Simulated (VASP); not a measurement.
Au8Br7 (a cell with a defect), 15 atoms in the cell. The cell holds a defect, 15 atoms: a = 6.676 Å, b = 6.676 Å, c = 13.352 Å, α = 118.07°, β = 118.07°, γ = 93.38°. 

- Program: VASP 6.6.1
- Task: single point
- Functional: PBE
- Potentials or basis: VASP PAW PBE potentials, release 64 (Au, Br)
- Cutoff: 520 eV
- k mesh: 3 × 3 × 2
- Occupations: fermi-dirac, width 0.1 eV
- Spin: no spin polarisation
- Dipole correction: no
- Further INCAR settings: LREAL = Auto; ALGO = Fast; EDIFF = 1e-07; NBANDS = 82

Potentials or basis: VASP PAW PBE potentials, release 64 (Au, Br).

Run with:

```bash
$ cat potpaw_PBE.64/Au/POTCAR potpaw_PBE.64/Br/POTCAR > POTCAR
$ mpirun -np 1 vasp_std > vasp.out
```

Hardware: 1 thread of Intel(R) Xeon(R) 6975P-C (Granite Rapids) (shared host).

Task: Estimate the wall time of this run.

Result: Run time: 5.9 min on 1 thread of Intel(R) Xeon(R) 6975P-C (Granite Rapids), on a shared host, peak memory 0.65 GiB. Counts: scf iterations 16, k points 10.
